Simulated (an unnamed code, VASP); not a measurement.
# VRu: VASP beside the unnamed code

Wanted: the spread between two codes on one cell, functional and k mesh. The cell is taken from a series of runs on this material, whose earlier steps may have relaxed, scaled, displaced or heated it; both programs get it as it stands.

Calculated with the unnamed code; plane waves, with VASP 6.6.1 beside it; PBEsol.

## Step 1: The structure

Symmetry: Pm-3m, No. 221, cubic system. The conventional cell has a = 2.941 Å, b = 2.941 Å, c = 2.941 Å, α = 90.00°, β = 90.00°, γ = 90.00°. V has 8 Ru at 2.55 Å nearest. Nearest to Ru lie 8 V at 2.55 Å. Farther neighbours are not listed.

## Step 2: VASP: zone-centre phonons, PBEsol

Second derivatives magnify differences that forces hide, and they need a tight electronic threshold.

Lines of VASP's logs that name or quote its potential files are left out.

INCAR

```
SYSTEM = VRu
PREC = Accurate
ENCUT = 500
EDIFF = 1E-08
NELM = 120
ISMEAR = 0
SIGMA = 0.15
LREAL = .FALSE.
ALGO = Normal
GGA = PS
NBANDS = 19
LASPH = .TRUE.
LORBIT = 11
LWAVE = .FALSE.
LCHARG = .FALSE.
ISIF = 2
IBRION = 8
GGA_COMPAT = .FALSE.
KPAR = 2
```

POSCAR

```
VRu
1.0
    2.9412026750      0.0000000000      0.0000000000
    0.0000000000      2.9412026750      0.0000000000
    0.0000000000      0.0000000000      2.9412026750
V Ru
1 1
Direct
    0.5000000000      0.5000000000      0.5000000000
    0.0000000000      0.0000000000      0.0000000000
```

KPOINTS

```
Automatic mesh
0
Gamma
16 16 16
0 0 0
```

Potentials, in the order of the species: V_sv and Ru_pv (PBE family, release 64).

Launch:

```
mpirun -np 2 vasp_std
```

Numbers of over 12 decimals in the logs are rounded to 6 here.

Log:

```text
[banner, memory and clock lines left out]
running    2 mpi-ranks, on    1 nodes
 distrk:  each k-point on    1 cores,    2 groups
 distr:  one band on    1 cores,    1 groups

 POSCAR found type information on POSCAR V Ru
 POSCAR found :  2 types and       2 ions
|                                                                             |
|               ----> ADVICE to this user running VASP <----                  |
|                                                                             |
|     You enforced a specific xc type in the INCAR file but a different       |
|     [... a line on the potential file left out ...]
|     I HOPE YOU KNOW WHAT YOU ARE DOING!                                     |
|                                                                             |

 LDA part: xc-table for (Slater+PW92), standard interpolation
 POSCAR, INCAR and KPOINTS ok, starting setup
 FFT: planning ... GRIDC
 FFT: planning ... GRID_SOFT
 FFT: planning ... GRID
 WAVECAR not read
 entering main loop
       N       E                     dE             d eps       ncg     rms          rms(c)
DAV:   1     0.296844542124E+03    0.29684E+03   -0.15823E+04  6278   0.154E+03
DAV:   2    -0.145725092215E+02   -0.31142E+03   -0.30460E+03  6534   0.490E+02
DAV:   3    -0.228155600338E+02   -0.82431E+01   -0.80510E+01  6704   0.904E+01
DAV:   4    -0.229116217708E+02   -0.96062E-01   -0.95750E-01  7115   0.930E+00
DAV:   5    -0.229138067041E+02   -0.21849E-02   -0.21845E-02  7264   0.127E+00    0.259E+01
DAV:   6    -0.228214057587E+02    0.92401E-01   -0.27764E+01  6363   0.435E+01    0.179E+01
DAV:   7    -0.208786845027E+02    0.19427E+01   -0.28998E+01  6389   0.465E+01    0.897E+00
DAV:   8    -0.202542000815E+02    0.62448E+00   -0.18818E+00  6314   0.118E+01    0.208E+00
DAV:   9    -0.202377711767E+02    0.16429E-01   -0.34550E-02  6400   0.161E+00    0.140E+00
DAV:  10    -0.202296230508E+02    0.81481E-02   -0.53870E-03  6827   0.652E-01    0.219E-01
DAV:  11    -0.202294018175E+02    0.22123E-03   -0.73827E-04  6850   0.204E-01    0.419E-02
DAV:  12    -0.202293964657E+02    0.53518E-05   -0.97250E-05  6582   0.937E-02    0.158E-02
DAV:  13    -0.202293950636E+02    0.14021E-05   -0.60921E-06  7360   0.248E-02    0.446E-03
DAV:  14    -0.202293949148E+02    0.14881E-06   -0.24246E-07  7319   0.412E-03    0.117E-03
DAV:  15    -0.202293949393E+02   -0.24429E-07   -0.34949E-08  5911   0.186E-03    0.387E-04
DAV:  16    -0.202293949402E+02   -0.98635E-09   -0.63094E-10  3315   0.281E-04
   1 F= -.20229395E+02 E0= -.20212920E+02  d E =-.329508E-01
 Linear response reoptimize wavefunctions to high precision
DAV:   1    -0.202293949441E+02   -0.38299E-08   -0.11376E-10  3322   0.846E-05
DAV:   2    -0.202293949441E+02   -0.95497E-11   -0.31309E-11  3228   0.389E-05
 Linear response DOF=           2
 Linear response progress:
  Degree of freedom:   1/  2
       N       E                     dE             d eps       ncg     rms          rms(c)
RMM:   1    -0.110254208873E+01   -0.11025E+01   -0.19039E+01 16147   0.748E+01
RMM:   2    -0.984122479635E+00    0.11842E+00   -0.26061E-01 21688   0.405E+00    0.196E-01
RMM:   3    -0.986626373582E+00   -0.25039E-02   -0.24382E-02 23780   0.931E-01    0.863E-02
RMM:   4    -0.984732381335E+00    0.18940E-02   -0.88698E-04 24893   0.240E-01    0.271E-02
RMM:   5    -0.984291035938E+00    0.44135E-03   -0.89969E-05 23512   0.747E-02    0.318E-02
RMM:   6    -0.984023843580E+00    0.26719E-03   -0.25573E-05 22502   0.415E-02    0.655E-03
RMM:   7    -0.983869230553E+00    0.15461E-03   -0.50692E-06 25520   0.186E-02    0.135E-03
RMM:   8    -0.983883707660E+00   -0.14477E-04   -0.18061E-06 27293   0.653E-03    0.703E-04
RMM:   9    -0.983886427114E+00   -0.27195E-05   -0.11943E-06 27782   0.241E-03    0.291E-04
RMM:  10    -0.983890331531E+00   -0.39044E-05   -0.26786E-07 27456   0.937E-04    0.104E-04
RMM:  11    -0.983893268360E+00   -0.29368E-05   -0.18531E-07 28191   0.440E-04    0.337E-05
RMM:  12    -0.983893177895E+00    0.90465E-07   -0.65067E-08 27233   0.228E-04    0.113E-05
RMM:  13    -0.983893076478E+00    0.10142E-06   -0.58121E-08 28428   0.127E-04    0.859E-06
RMM:  14    -0.983893074136E+00    0.23424E-08   -0.40237E-08 29901   0.723E-05    0.117E-05
 first order change of Fermi-energy   0.91271E-04
 force on displaced ion       1 direction 1 :  -2.002  -0.000   0.000
 Linear response progress:
  Degree of freedom:   2/  2
       N       E                     dE             d eps       ncg     rms          rms(c)
RMM:   1    -0.551728114684E+00   -0.55173E+00    0.32299E+00 16164   0.507E+01
RMM:   2    -0.658098383542E+00   -0.10637E+00   -0.13627E-01 22547   0.262E+00    0.198E-01
RMM:   3    -0.657403837998E+00    0.69455E-03   -0.57022E-03 24089   0.471E-01    0.111E-01
RMM:   4    -0.656851471846E+00    0.55237E-03   -0.83591E-04 26573   0.221E-01    0.383E-02
RMM:   5    -0.656742965442E+00    0.10851E-03   -0.17248E-04 25673   0.948E-02    0.423E-02
RMM:   6    -0.656699535921E+00    0.43430E-04   -0.44454E-05 23268   0.483E-02    0.150E-02
RMM:   7    -0.656685382265E+00    0.14154E-04   -0.14691E-05 27203   0.271E-02    0.288E-03
RMM:   8    -0.656686202055E+00   -0.81979E-06   -0.31374E-06 28270   0.964E-03    0.171E-03
RMM:   9    -0.656692354303E+00   -0.61522E-05   -0.17062E-06 29557   0.377E-03    0.420E-04
RMM:  10    -0.656694012974E+00   -0.16587E-05   -0.16939E-06 29020   0.165E-03    0.179E-04
RMM:  11    -0.656695363895E+00   -0.13509E-05   -0.15944E-06 28798   0.938E-04    0.423E-05
RMM:  12    -0.656695600011E+00   -0.23612E-06   -0.86305E-07 29381   0.577E-04    0.247E-05
RMM:  13    -0.656695518512E+00    0.81499E-07   -0.79258E-07 30692   0.364E-04    0.205E-05
RMM:  14    -0.656695661301E+00   -0.14279E-06   -0.46961E-07 27153   0.251E-04    0.545E-06
RMM:  15    -0.656695691088E+00   -0.29788E-07   -0.38951E-07 28878   0.169E-04    0.167E-05
RMM:  16    -0.656695855893E+00   -0.16480E-06   -0.23669E-07 24881   0.127E-04    0.260E-06
RMM:  17    -0.656695796530E+00    0.59363E-07   -0.19498E-07 23259   0.857E-05    0.148E-05
RMM:  18    -0.656695824904E+00   -0.28375E-07   -0.12343E-07 24210   0.583E-05    0.139E-05
RMM:  19    -0.656695798958E+00    0.25946E-07   -0.10430E-07 19688   0.418E-05    0.209E-05
RMM:  20    -0.656695857516E+00   -0.58558E-07   -0.65935E-08 26209   0.332E-05    0.135E-05
RMM:  21    -0.656695885415E+00   -0.27898E-07   -0.54161E-08 24029   0.232E-05    0.102E-05
RMM:  22    -0.656695902876E+00   -0.17462E-07   -0.35728E-08 22629   0.168E-05    0.821E-06
RMM:  23    -0.656695915461E+00   -0.12585E-07   -0.28218E-08 19135   0.123E-05    0.670E-06
RMM:  24    -0.656695923539E+00   -0.80771E-08   -0.19266E-08 15603   0.923E-06    0.527E-06
 first order change of Fermi-energy  -0.48397E-03
 force on displaced ion       2 direction 1 :  -1.996  -0.000   0.000
 Linear response finished
```

From OUTCAR (step 2):

```text
ion  position               nearest neighbor table
   1  0.500  0.500  0.500-   2 2.55   2 2.55   2 2.55   2 2.55   2 2.55   2 2.55   2 2.55   2 2.55

  LATTYP: Found a simple cubic cell.
 ALAT       =     2.9412026750

 Subroutine GETGRP returns: Found 48 space group operations
 (whereof 48 operations were pure point group operations)

The static configuration has the point symmetry O_h .

 Found    165 irreducible k-points:

   k-points           NKPTS =    165   k-points in BZ     NKDIM =    165   number of bands    NBANDS=     19

   dimension x,y,z NGX =    24 NGY =   24 NGZ =   24
   dimension x,y,z NGXF=    48 NGYF=   48 NGZF=   48

   ENCUT  =  500.0 eV  36.75 Ry    6.06 a.u.   5.36  5.36  5.36*2*pi/ulx,y,z

   NELECT =      27.0000    total number of electrons

 k-points in reciprocal lattice and weights: Automatic mesh
   0.00000000  0.00000000  0.00000000       0.000
   0.06250000  0.00000000  0.00000000       0.001
   0.12500000  0.00000000  0.00000000       0.001
   0.18750000  0.00000000  0.00000000       0.001
   0.25000000  0.00000000  0.00000000       0.001
   0.31250000  0.00000000  0.00000000       0.001
   0.37500000  0.00000000  0.00000000       0.001
   0.43750000  0.00000000  0.00000000       0.001
   0.50000000  0.00000000  0.00000000       0.001
[...]
0.50000000  0.50000000  0.43750000       0.001
   0.50000000  0.50000000  0.50000000       0.000

 average (electrostatic) potential at core
       1 -68.0285       2 -67.3720

  Total        1.4318881      1.4318881      1.4318881     -0.0000000     -0.0000000     -0.0000000
  in kB       90.1664131     90.1664131     90.1664131     -0.0000000     -0.0000000     -0.0000000
  external PRESSURE =      90.1664131 kB  Pullay stress =       0.0000000 kB

  energy-cutoff  :      500.00
  volume of cell :       25.44
      direct lattice vectors                 reciprocal lattice vectors
     2.941202675  0.000000000  0.000000000     0.339996971  0.000000000  0.000000000
     0.000000000  2.941202675  0.000000000     0.000000000  0.339996971  0.000000000
     0.000000000  0.000000000  2.941202675     0.000000000  0.000000000  0.339996971

 POSITION                                       TOTAL-FORCE (eV/Angst)
 -----------------------------------------------------------------------------------
      1.47060      1.47060      1.47060         0.000000      0.000000      0.000000
      0.00000      0.00000      0.00000         0.000000      0.000000      0.000000
 -----------------------------------------------------------------------------------
    total drift:                                0.000000      0.000000     -0.000000

 Eigenvectors and eigenvalues of the dynamical matrix
 ----------------------------------------------------

   1 f  =    3.798920 THz    23.869316 2PiTHz  126.718319 cm-1    15.711062 meV
             X         Y         Z           dx          dy          dz
      1.470601  1.470601  1.470601     0.692302   -0.431522    0.000000
      0.000000  0.000000  0.000000    -0.490824    0.305938    0.000000

   2 f  =    3.798920 THz    23.869316 2PiTHz  126.718319 cm-1    15.711062 meV
             X         Y         Z           dx          dy          dz
      1.470601  1.470601  1.470601    -0.431522   -0.692302   -0.000000
      0.000000  0.000000  0.000000     0.305938    0.490824    0.000000

   3 f  =    3.798920 THz    23.869316 2PiTHz  126.718319 cm-1    15.711062 meV
             X         Y         Z           dx          dy          dz
      1.470601  1.470601  1.470601    -0.000000   -0.000000    0.815778
      0.000000  0.000000  0.000000     0.000000    0.000000   -0.578365

   4 f/i=    0.002446 THz     0.015370 2PiTHz    0.081599 cm-1     0.010117 meV
             X         Y         Z           dx          dy          dz
      1.470601  1.470601  1.470601    -0.571883   -0.085897   -0.008832
      0.000000  0.000000  0.000000    -0.806635   -0.121156   -0.012457

   5 f/i=    0.002446 THz     0.015370 2PiTHz    0.081599 cm-1     0.010117 meV
             X         Y         Z           dx          dy          dz
      1.470601  1.470601  1.470601     0.086342   -0.568081   -0.065846
      0.000000  0.000000  0.000000     0.121785   -0.801272   -0.092875

   6 f/i=    0.002446 THz     0.015370 2PiTHz    0.081599 cm-1     0.010117 meV
             X         Y         Z           dx          dy          dz
      1.470601  1.470601  1.470601    -0.001105    0.066426   -0.574537
      0.000000  0.000000  0.000000    -0.001558    0.093693   -0.810378

 ELASTIC MODULI CONTR FROM IONIC RELAXATION (kBar)
 Direction    XX          YY          ZZ          XY          YZ          ZX
 --------------------------------------------------------------------------------
 XX           0.0000      0.0000      0.0000      0.0000      0.0000      0.0000
 YY           0.0000      0.0000      0.0000      0.0000      0.0000      0.0000
 ZZ           0.0000      0.0000      0.0000      0.0000      0.0000      0.0000
 XY           0.0000      0.0000      0.0000      0.0000      0.0000      0.0000
 YZ           0.0000      0.0000      0.0000      0.0000      0.0000      0.0000
 ZX           0.0000      0.0000      0.0000      0.0000      0.0000      0.0000
 --------------------------------------------------------------------------------
```

This run has no spin polarisation, so a moment on V, if there is one, isn't seen. Its electron count is odd, so without a moment it is a metal by construction.

(Continued in part 2 of 2.)

[Lines on the potential files, build, host, timing and source positions are cut from VASP's logs without a mark.]

[Logs are printed without paths, hosts, clocks, repeated set-up lines and the standing remarks that a program may print on its own settings, such as how far it seeks lower states.]

[Hosts, paths, dates, database ids (printed as entryN), source tags and the programs' standing remarks are cut or masked in the printed files.]

[VASP runs that did not converge can be left out without a line of their own.]
